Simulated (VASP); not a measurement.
Input of a VASP 6.6.1 run:

The input INCAR:

```
SYSTEM = PbAu2
PREC     = Accurate       ! precision mode
ENCUT    = 680            ! plane-wave cutoff, eV
EDIFF    = 1E-6           ! SCF threshold, eV
ISMEAR   = -1             ! smearing method
SIGMA    = 0.05           ! smearing width, eV
LREAL    = .False.        ! projectors in reciprocal space
LASPH    = .True.         ! aspherical terms in the spheres
NELM     = 100            ! most SCF steps
ALGO     = Normal         ! electronic algorithm
ISIF     = 3              ! what is computed and relaxed
LWAVE    = .False.        ! write WAVECAR
LCHARG   = .False.        ! write CHGCAR
GGA      = PE             ! functional
IBRION   = 2              ! ionic algorithm
NSW      = 60             ! ionic steps
EDIFFG   = -0.01          ! ionic threshold
```

Contents of KPOINTS:

```
regular mesh
0
Gamma
  6 6 6
  0 0 0
```

POSCAR

```
PbAu2
1.0
    0.0000000000      3.9635000000      3.9635000000
    3.9635000000      0.0000000000      3.9635000000
    3.9635000000      3.9635000000      0.0000000000
Pb Au
2 4
Direct
    0.7500000000      0.7500000000      0.7500000000
    0.5000000000      0.5000000000      0.5000000000
    0.1250000000      0.6250000000      0.1250000000
    0.1250000000      0.1250000000      0.6250000000
    0.6250000000      0.1250000000      0.1250000000
    0.1250000000      0.1250000000      0.1250000000
```

Potentials or basis: VASP PAW PBE potentials, release 64 (Pb_d_GW, Au_sv_GW).

Launch:

```sh
$ cat potpaw_PBE.64/Pb_d_GW/POTCAR potpaw_PBE.64/Au_sv_GW/POTCAR > POTCAR
$ mpirun -np 1 vasp_std > vasp.out
```

(1) Predict the relaxed volume.

(2) Predict the relaxed cell.

(3) What does it give for the space group after relaxing (to 0.05 Å)?

## Answers

(1) 22.21 Å³/atom.

(2) a = 5.733 Å, b = 5.733 Å, c = 5.733 Å, α = 60.00°, β = 60.00°, γ = 60.00°.

(3) Fd-3m (No. 227).

Cost: the PBE cell relaxation behind this (6 atoms in its input) needed 16 min of wall time on one MPI rank of Intel Xeon Platinum 8259CL (Skylake/Cascade Lake). The host was shared, so the time is rough.
